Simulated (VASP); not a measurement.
# ZrS₂: forms and broadenings of the independent-particle spectrum

ZrS₂, P-3m1 (no. 164), 3 atoms in the cell. PBE, independent-particle dielectric function; PAW potentials Zr_sv, S (PBE set).

## Input

INCAR.step1:
```
EDIFF = 1E-8
ENCUT = 300
ISMEAR = 0
KPAR = 4
LASPH = True
LCHARG = False
LEPSILON = True
LWAVE = False
PREC = Accurate
SIGMA = 0.02
```

INCAR.step2, as INCAR.step1 but for:
```
- LEPSILON = True
- LWAVE = False
+ LWAVE = True
+ NBANDS = 52
```

INCAR.step3:
```
ALGO = None
CSHIFT = 0.1
EDIFF = 1E-7
ENCUT = 300
ISMEAR = 0
ISTART = 1
KPAR = 4
LASPH = True
LCHARG = False
LOPTICS = True
LWAVE = False
NBANDS = 52
NEDOS = 2000
NELM = 1
PREC = Accurate
SIGMA = 0.02
```

INCAR.step4, as INCAR.step3 but for:
```
+ LNABLA = True
```

INCAR.step5, as INCAR.step4 but for:
```
- LNABLA = True
+ IPEAD = 2
+ LPEAD = True
```

INCAR.step6, as INCAR.step5 but for:
```
- IPEAD = 2
+ IPEAD = 1
```

INCAR.step7 changes the same tag again: IPEAD = 4.

INCAR.step8, as INCAR.step7 but for:
```
- CSHIFT = 0.1
- IPEAD = 4
- LPEAD = True
+ CSHIFT = 0.3
```

INCAR.step9, as INCAR.step8 but for:
```
- CSHIFT = 0.3
+ CSHIFT = 0.5
```

INCAR.step10 changes the same tag again: CSHIFT = 0.01.

INCAR.step11, as INCAR.step10 but for:
```
- CSHIFT = 0.01
- ISMEAR = 0
+ CSHIFT = 0.1
+ ISMEAR = -5
```

INCAR.step12, as INCAR.step11 but for:
```
- ISMEAR = -5
- SIGMA = 0.02
+ ISMEAR = 0
+ SIGMA = 0.2
```

INCAR.step13, as INCAR.step12 but for:
```
- SIGMA = 0.2
+ OMEGAMAX = 12
+ SIGMA = 0.02
```

INCAR.step14, as INCAR.step13 but for:
```
- OMEGAMAX = 12
+ OMEGAMAX = 60
```

KPOINTS:
```
k-points
0
Gamma
  8 8 4
```

POSCAR:
```
ZrS2
1.0
    3.6913825498      0.0000000000      0.0000000000
   -1.8456912749      3.1968310632      0.0000000000
    0.0000000000      0.0000000000      6.0410770100
Zr S
1 2
Direct
    0.0000000000      0.0000000000      0.0000000000
    0.3333333333      0.6666666667      0.2379099700
    0.6666666667      0.3333333333      0.7620900300
```

Commands (each step's output is kept before the next begins):
```
cat potpaw_PBE.64/Zr_sv/POTCAR potpaw_PBE.64/S/POTCAR > POTCAR
cp INCAR.step1 INCAR
mpirun -np 4 vasp_std > vasp.out
rm WAVECAR CHG
cp INCAR.step2 INCAR
mpirun -np 4 vasp_std > vasp.out
cp INCAR.step3 INCAR
mpirun -np 4 vasp_std > vasp.out
cp INCAR.step4 INCAR
mpirun -np 4 vasp_std > vasp.out
cp INCAR.step5 INCAR
mpirun -np 4 vasp_std > vasp.out
cp INCAR.step6 INCAR
mpirun -np 4 vasp_std > vasp.out
cp INCAR.step7 INCAR
mpirun -np 4 vasp_std > vasp.out
cp INCAR.step8 INCAR
mpirun -np 4 vasp_std > vasp.out
cp INCAR.step9 INCAR
mpirun -np 4 vasp_std > vasp.out
cp INCAR.step10 INCAR
mpirun -np 4 vasp_std > vasp.out
cp INCAR.step11 INCAR
mpirun -np 4 vasp_std > vasp.out
cp INCAR.step12 INCAR
mpirun -np 4 vasp_std > vasp.out
cp INCAR.step13 INCAR
mpirun -np 4 vasp_std > vasp.out
cp INCAR.step14 INCAR
mpirun -np 4 vasp_std > vasp.out
```

## Result

- Direct gap on the mesh (eV): 1.64
- Gap on the mesh (eV): 1.03
- Bands: 52

One ground state, settings moved in the last step alone:

| Settings | ε at zero frequency | Mean energy of the absorption, weighted by Im ε (eV) | Time (s) |
|---|---|---|---|
| longitudinal form, CSHIFT 0.1 | 10.47 | 5.59 | 2 |
| transversal form (LNABLA) | 11.78 | 5.61 | 2 |
| finite differences (LPEAD), order 2 | 9.76 | 5.75 | 3 |
| finite differences (LPEAD), order 1 | 9.18 | 5.88 | 3 |
| finite differences (LPEAD), order 4 | 9.93 | 5.70 | 5 |
| CSHIFT 0.3 | 10.38 | 5.65 | 2 |
| CSHIFT 0.5 | 10.21 | 5.71 | 2 |
| CSHIFT 0.01 | 10.48 | 5.56 | 2 |
| tetrahedron method | 10.10 | 5.67 | 2 |
| SIGMA 0.2 | 10.49 | 5.59 | 2 |
| OMEGAMAX 12, which cuts the spectrum short | 9.95 | 5.56 | 2 |
| OMEGAMAX 60 | 10.47 | 5.59 | 2 |

The mean energy covers the spectrum up to 12 eV.

On the same mesh, density-functional perturbation theory with local fields gives ε = 9.11.

Limits: The 8×8×4 mesh is coarse for a spectrum: peaks stand apart that a denser mesh merges, and ε at zero frequency can be far too high.

VASP 6.6.1 took 122 s on 4 cores (Intel Xeon Platinum 8488C (Sapphire Rapids)), a shared host.
